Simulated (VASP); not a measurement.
# Ta2CoO6 (P4_2/mnm) in VASP: single point with r2SCAN

Aim: the single point of Ta2CoO6 with r2SCAN.

Everything below comes from runs of VASP 6.6.1. Logs are shortened: lines on timing, memory, paths and dates and some standing lists are left out, and cuts for length are marked.

### Step 1. The cell of the first run

It takes space group P4_2/mnm (No. 136, tetragonal). Conventional cell: a = 4.736 Å, b = 4.736 Å, c = 9.171 Å, α = 90.00°, β = 90.00°, γ = 90.00°. Within 2.6 Å of Ta (site symmetry 2mm) lie 6 O at 1.97 to 2.01 Å. Co (site symmetry mmm) has 6 O at 2.08 to 2.10 Å within 2.8 Å. Within 2.7 Å of O (site symmetry m2m) lie 2 Ta at 2.01 Å and 1 Co at 2.08 Å and 1 O at 2.53 Å. Within 2.6 Å of O (site symmetry m) lie 2 Ta at 1.97 to 1.99 Å and 1 Co at 2.10 Å.

### Step 2. Single point, r2SCAN

The input, POSCAR:

```
Ta2CoO6
1.0
    4.7358000000      0.0000000000      0.0000000000
    0.0000000000      4.7358000000      0.0000000000
    0.0000000000      0.0000000000      9.1708000000
Ta Co O
4 2 12
Direct
    0.0000000000      0.0000000000      0.3304000000
    0.5000000000      0.5000000000      0.8304000000
    0.5000000000      0.5000000000      0.1696000000
    0.0000000000      0.0000000000      0.6696000000
    0.0000000000      0.0000000000      0.0000000000
    0.5000000000      0.5000000000      0.5000000000
    0.3109000000      0.3109000000      0.0000000000
    0.1891000000      0.8109000000      0.5000000000
    0.6891000000      0.6891000000      0.0000000000
    0.8109000000      0.1891000000      0.5000000000
    0.2967000000      0.2967000000      0.3255000000
    0.2033000000      0.7967000000      0.8255000000
    0.7033000000      0.7033000000      0.3255000000
    0.7967000000      0.2033000000      0.8255000000
    0.7967000000      0.2033000000      0.1745000000
    0.7033000000      0.7033000000      0.6745000000
    0.2033000000      0.7967000000      0.1745000000
    0.2967000000      0.2967000000      0.6745000000
```

The input, INCAR.step1:

```
PREC = Accurate ; ENCUT = 520
ISMEAR = -1 ; SIGMA = 0.05
LREAL = Auto ; LASPH = T
NELM = 60 ; NBANDS = 82
GGA = PE ; ALGO = Normal
EDIFF = 1E-4 ; LWAVE = T
LCHARG = F
```

The input, INCAR.step2:

```
PREC = Accurate ; ENCUT = 520
EDIFF = 1E-6 ; ISMEAR = -1
SIGMA = 0.05 ; LREAL = Auto
LASPH = T ; NELM = 60
ALGO = Normal ; ISIF = 2
LWAVE = F ; LCHARG = F
METAGGA = R2SCAN ; LMIXTAU = T
NBANDS = 82 ; ISTART = 1
```

The input, KPOINTS:

```
regular mesh
0
Gamma
  6 6 3
```

Potentials or basis: VASP PAW PBE potentials, release 64 (Ta_pv, Co, O).

Started as:

```
$ cat potpaw_PBE.64/Ta_pv/POTCAR potpaw_PBE.64/Co/POTCAR potpaw_PBE.64/O/POTCAR > POTCAR
$ cp INCAR.step1 INCAR
$ mpirun -np 1 vasp_std > vasp.out
$ cp INCAR.step2 INCAR
$ mpirun -np 1 vasp_std > vasp.out
```

OUTCAR:

```text
PREC = Accurate
   ENCUT = 520
   EDIFF = 1E-6
   ISMEAR = -1
   LREAL = Auto
   LASPH = T
   NELM = 60
   ISIF = 2
   METAGGA = R2SCAN
   ISTART = 1

 ion  position               nearest neighbor table
   1  0.000  0.000  0.330-  15 1.97  17 1.97  11 1.99  13 1.99   8 2.01  10 2.01   5 3.03   4 3.11

   2  0.500  0.500  0.830-  16 1.97  18 1.97  12 1.99  14 1.99   7 2.01   9 2.01   6 3.03   3 3.11

   3  0.500  0.500  0.170-  11 1.97  13 1.97  15 1.99  17 1.99   7 2.01   9 2.01   6 3.03   2 3.11

   4  0.000  0.000  0.670-  12 1.97  14 1.97  16 1.99  18 1.99   8 2.01  10 2.01   5 3.03   1 3.11

   5  0.000  0.000  0.000-   7 2.08   9 2.08  12 2.10  14 2.10  15 2.10  17 2.10   1 3.03   4 3.03

   6  0.500  0.500  0.500-   8 2.08  10 2.08  11 2.10  13 2.10  16 2.10  18 2.10   2 3.03   3 3.03

   7  0.311  0.311  0.000-   2 2.01   3 2.01   5 2.08
   8  0.189  0.811  0.500-   1 2.01   4 2.01   6 2.08
   9  0.689  0.689  0.000-   2 2.01   3 2.01   5 2.08
  10  0.811  0.189  0.500-   1 2.01   4 2.01   6 2.08
  11  0.297  0.297  0.325-   3 1.97   1 1.99   6 2.10
  12  0.203  0.797  0.825-   4 1.97   2 1.99   5 2.10
  13  0.703  0.703  0.325-   3 1.97   1 1.99   6 2.10
  14  0.797  0.203  0.825-   4 1.97   2 1.99   5 2.10
  15  0.797  0.203  0.175-   1 1.97   3 1.99   5 2.10
  16  0.703  0.703  0.675-   2 1.97   4 1.99   6 2.10
  17  0.203  0.797  0.175-   1 1.97   3 1.99   5 2.10
  18  0.297  0.297  0.675-   2 1.97   4 1.99   6 2.10

  LATTYP: Found a simple tetragonal cell.
 ALAT       =     4.7358000000
 C/A-ratio  =     1.9364838042

  Lattice vectors:

 A1 = (   4.7358000000,   0.0000000000,   0.0000000000)
 A2 = (   0.0000000000,   4.7358000000,   0.0000000000)
 A3 = (   0.0000000000,   0.0000000000,   9.1708000000)

Analysis of symmetry for initial positions (statically):
=====================================================================
 Subroutine PRICEL returns:
 Original cell was already a primitive cell.

 Routine SETGRP: Setting up the symmetry group for a
 simple tetragonal supercell.

 Subroutine GETGRP returns: Found 16 space group operations
 (whereof  8 operations were pure point group operations)
 out of a pool of 16 trial point group operations.

The static configuration has the point symmetry D_2h.
 The point group associated with its full space group is D_4h.

Analysis of symmetry for dynamics (positions and initial velocities):
=====================================================================
 Subroutine PRICEL returns:
 Original cell was already a primitive cell.

 Routine SETGRP: Setting up the symmetry group for a
 simple tetragonal supercell.

 Subroutine GETGRP returns: Found 16 space group operations
 (whereof  8 operations were pure point group operations)
 out of a pool of 16 trial point group operations.

The dynamic configuration has the point symmetry D_2h.
 The point group associated with its full space group is D_4h.

 Subroutine INISYM returns: Found 16 space group operations
 (whereof  8 operations are pure point group operations),
 and found     1 'primitive' translations

----------------------------------------------------------------------------------------

                                     Primitive cell

  volume of cell :     205.6809

  direct lattice vectors                    reciprocal lattice vectors
     4.735800000  0.000000000  0.000000000     0.211157566  0.000000000  0.000000000
     0.000000000  4.735800000  0.000000000     0.000000000  0.211157566  0.000000000
     0.000000000  0.000000000  9.170800000     0.000000000  0.000000000  0.109041741

  length of vectors
     4.735800000  4.735800000  9.170800000     0.211157566  0.211157566  0.109041741

  position of ions in fractional coordinates (direct lattice)
     0.000000000  0.000000000  0.330400000
     0.500000000  0.500000000  0.830400000
     0.500000000  0.500000000  0.169600000
     0.000000000  0.000000000  0.669600000
     0.000000000  0.000000000  0.000000000
     0.500000000  0.500000000  0.500000000
[... 10 lines left out ...]
     0.203300000  0.796700000  0.174500000
     0.296700000  0.296700000  0.674500000

  ion indices of the primitive-cell ions
   primitive index   ion index
                 1           1
                 2           2
                 3           3
                 4           4
                 5           5
                 6           6
[... 10 lines left out ...]
                17          17
                18          18

----------------------------------------------------------------------------------------

 KPOINTS: regular mesh

Automatic generation of k-mesh.
 Grid dimensions read from file:
 generate k-points for:    6    6    3

 Generating k-lattice:

  Cartesian coordinates                     Fractional coordinates (reciprocal lattice)
     0.035192928  0.000000000  0.000000000     0.166666667  0.000000000  0.000000000
     0.000000000  0.035192928  0.000000000     0.000000000  0.166666667  0.000000000
     0.000000000  0.000000000  0.036347247     0.000000000  0.000000000  0.333333333

  Length of vectors
     0.035192928  0.035192928  0.036347247

  Shift w.r.t. Gamma in fractional coordinates (k-lattice)
     0.000000000  0.000000000  0.000000000

 Subroutine IBZKPT returns following result:
 ===========================================

 Found     20 irreducible k-points:

 Following reciprocal coordinates:
            Coordinates               Weight
  0.000000  0.000000  0.000000      1.000000
  0.166667  0.000000  0.000000      4.000000
  0.333333  0.000000  0.000000      4.000000
  0.500000  0.000000  0.000000      2.000000
  0.166667  0.166667  0.000000      4.000000
  0.333333  0.166667  0.000000      8.000000
[... 12 lines left out ...]
  0.500000  0.333333  0.333333      8.000000
  0.500000  0.500000  0.333333      2.000000
   k-points           NKPTS =     20   k-points in BZ     NKDIM =     20   number of bands    NBANDS=     82
   number of dos      NEDOS =    301   number of ions     NIONS =     18
   total plane-waves  NPLWV =  90720
   dimension x,y,z NGX =    36 NGY =   36 NGZ =   70
   dimension x,y,z NGXF=    72 NGYF=   72 NGZF=  140
   ions per type =               4   2  12
   NGX,Y,Z   is equivalent  to a cutoff of  12.64, 12.64, 12.69 a.u.
   NGXF,Y,Z  is equivalent  to a cutoff of  25.27, 25.27, 25.38 a.u.
 SYSTEM =  unknown system
   PREC   = accura    normal or accurate (medium, high low for compatibility)
   ISTART =      1    job   : 0-new  1-cont  2-samecut
   ICHARG =      0    charge: 1-file 2-atom 10-const
   ISPIN  =      1    spin polarized calculation?
   LNONCOLLINEAR =      F non collinear calculations
   LSORBIT =      F    spin-orbit coupling
   LASPH  =      T    aspherical Exc in radial PAW
   ENCUT  =  520.0 eV  38.22 Ry    6.18 a.u.   8.81  8.81 17.05*2*pi/ulx,y,z
   NELM   =     60;   NELMIN=  2; NELMDL=  0     # of ELM steps
   EDIFF  = 0.1E-05   stopping-criterion for ELM
   LREAL  =      T    real-space projection
   EDIFFG = 0.1E-04   stopping-criterion for IOM
   NSW    =      0    number of steps for IOM
   IBRION =     -1    ionic relax: 0-MD 1-quasi-New 2-CG
   NFREE  =      0    steps in history (QN), initial steepest desc. (CG)
   ISIF   =      2    stress and relaxation
   ISYM   =      2    0-nonsym 1-usesym 2-fastsym
   POTIM  = 0.5000    time-step for ionic-motion
   TEBEG  =    0.0;   TEEND  =   0.0 temperature during run
   PSTRESS=    0.0 pullay stress
   NELECT =     134.0000    total number of electrons
   NUPDOWN=      -1.0000    fix difference up-down
   EMIN   =  10.00;   EMAX   =-10.00  energy-range for DOS
   EFERMI =   0.00;   METHOD = LEGACY
   ISMEAR =    -1;   SIGMA  =   0.05  broadening in eV -4-tet -1-fermi 0-gaus
   EFERMI_NEDOS =   21; number of points for ismear=-14 and -15
   IALGO  =     38    algorithm
   IMIX   =      4    mixing-type and parameters
     AMIX     =   0.40;   BMIX     =  1.00
     AMIX_MAG =   1.60;   BMIX_MAG =  1.00
  volume/ion in A,a.u.               =      11.43        77.11
  Fermi-wavevector in a.u.,A,eV,Ry     =   1.419205  2.681908 27.404075  2.014143
  Thomas-Fermi vector in A             =   2.540250
   LORBIT       =      0    0 simple, 1 ext, 2 COOP (PROOUT), +10 PAW based schemes
   METAGGA = R2SCAN    functional components
   LHFCALC =     F    Hartree Fock is set to
   AEXX    =    0.0000 exact exchange contribution
   IVDW    =     0    specifies the selected vdW correction
   LEPSILON=     F    determine dielectric tensor
   LRPA    =     F    only Hartree local field effects (RPA)
 non-spin polarized calculation
  energy-cutoff  :      520.00
  volume of cell :      205.68
 maximum number of plane-waves:      5560
 NGX is ok and might be reduce to    36
   NGX = 17   NGY = 17   NGZ = 35

 number of electron     133.9999984 magnetization

 Free energy of the ion-electron system (eV)
  ---------------------------------------------------
  ext. energy  EPLUGINS =         0.00000000
  ---------------------------------------------------
  free energy    TOTEN  =      -337.90390699 eV

  energy without entropy =     -337.78647864  energy(sigma->0) =     -337.84519281

 E-fermi :   4.9231     XC(G=0): -11.9991

 val. band max:        4.9148043231   @ k =   0.0000   0.0000   0.3333
 cond. band min:       4.9241032965   @ k =   0.3333   0.3333   0.3333
 fundamental gap:      0.0092989734
 Fermi energy:         4.9230797947

 k-point     1 :       0.0000    0.0000    0.0000
  band No.  band energies     occupation
      1     -33.1914      2.00000
      2     -33.1659      2.00000
      3     -33.0285      2.00000
      4     -33.0285      2.00000
      5     -32.9866      2.00000
      6     -32.9866      2.00000
[... 71 lines left out ...]
     78       7.5748      0.00000
     79       7.6747      0.00000

 k-point     2 :       0.1667    0.0000    0.0000
  band No.  band energies     occupation
      1     -33.1922      2.00000
      2     -33.1716      2.00000
      3     -33.0194      2.00000
      4     -33.0174      2.00000
      5     -32.9849      2.00000
      6     -32.9806      2.00000
[... 1468 lines left out ...]
 k-point    20 :       0.5000    0.5000    0.3333
  band No.  band energies     occupation
      1     -33.1777      2.00000
      2     -33.1777      2.00000
      3     -33.0335      2.00000
      4     -33.0335      2.00000
      5     -33.0046      2.00000
      6     -33.0046      2.00000
[... 71 lines left out ...]
     78       7.3830      0.00000
     79       7.4816      0.00000
 [bands above 79 left out]

------------------------ aborting loop because EDIFF is reached ----------------------------------------

  FORCE on cell =-STRESS in cart. coord.  units (eV):
  Direction    XX          YY          ZZ          XY          YZ          ZX
  --------------------------------------------------------------------------------------
  -------------------------------------------------------------------------------------
  Total       -3.0138641     -3.0138641     -9.6711346      0.0000000      0.0000000      0.0000000
  in kB      -23.4768765    -23.4768765    -75.3345297      0.0000000      0.0000000      0.0000000
  external PRESSURE =     -40.7627609 kB  Pullay stress =       0.0000000 kB

 VOLUME and BASIS-vectors are now :
 -----------------------------------------------------------------------------
  energy-cutoff  :      520.00
  volume of cell :      205.68
      direct lattice vectors                 reciprocal lattice vectors
     4.735800000  0.000000000  0.000000000     0.211157566  0.000000000  0.000000000
     0.000000000  4.735800000  0.000000000     0.000000000  0.211157566  0.000000000
     0.000000000  0.000000000  9.170800000     0.000000000  0.000000000  0.109041741

 POSITION                                       TOTAL-FORCE (eV/Angst)
 -----------------------------------------------------------------------------------
      0.00000      0.00000      3.03003         0.000000      0.000000      0.581165
      2.36790      2.36790      7.61543         0.000000      0.000000      0.581165
      2.36790      2.36790      1.55537         0.000000      0.000000     -0.581165
      0.00000      0.00000      6.14077         0.000000      0.000000     -0.581165
      0.00000      0.00000      0.00000         0.000000      0.000000      0.000000
      2.36790      2.36790      4.58540         0.000000      0.000000      0.000000
[... 10 lines left out ...]
      0.96279      3.77301      1.60030        -0.343633      0.343633     -0.535057
      1.40511      1.40511      6.18570         0.343633      0.343633     -0.535057
 -----------------------------------------------------------------------------------
    total drift:                                0.000000     -0.000000      0.000000

  FREE ENERGIE OF THE ION-ELECTRON SYSTEM (eV)
  ---------------------------------------------------
  free  energy   TOTEN  =      -337.9039069871 eV

  energy  without entropy=     -337.7864786413  energy(sigma->0) =     -337.84519281
```

Run time: 18 min. Hardware: 1 thread of Intel Xeon 6975P-C (Granite Rapids), shared host; peak memory 0.43 GiB.

Results:

```
Free energy            : -337.9039 eV
Pressure               : -4.1 GPa
Largest force          : 0.723 eV/Å
Band gap on the k mesh : zero (bands 67 and 68 overlap by 0.40 eV)
```

Forces on the atoms (eV/Å):
```
Ta   0.000  0.000  0.581
Ta   0.000  0.000  0.581
Ta   0.000  0.000 -0.581
Ta   0.000  0.000 -0.581
Co   0.000  0.000  0.000
Co   0.000  0.000  0.000
O   -0.472 -0.472  0.000
O    0.472 -0.472  0.000
O    0.472  0.472  0.000
O   -0.472  0.472  0.000
O    0.344  0.344  0.535
O   -0.344  0.344  0.535
O   -0.344 -0.344  0.535
O    0.344 -0.344  0.535
O    0.344 -0.344 -0.535
O   -0.344 -0.344 -0.535
O   -0.344  0.344 -0.535
O    0.344  0.344 -0.535
```

Stress tensor (GPa, compression positive):
```
-2.35  0.00  0.00
 0.00 -2.35  0.00
 0.00  0.00 -7.53
```

Caveat: the cell stands under tension; the PAW data sets were made with another functional, which shifts forces and pressure a little; spin-orbit coupling is left out, which moves the levels of the heavy elements; the run has no spin polarisation; semilocal functionals often make such compounds metallic where correlation or magnetic order opens a gap, which also shifts bond lengths. Spin polarisation is off, so any magnetic state and its effect on volume and gap are missing.
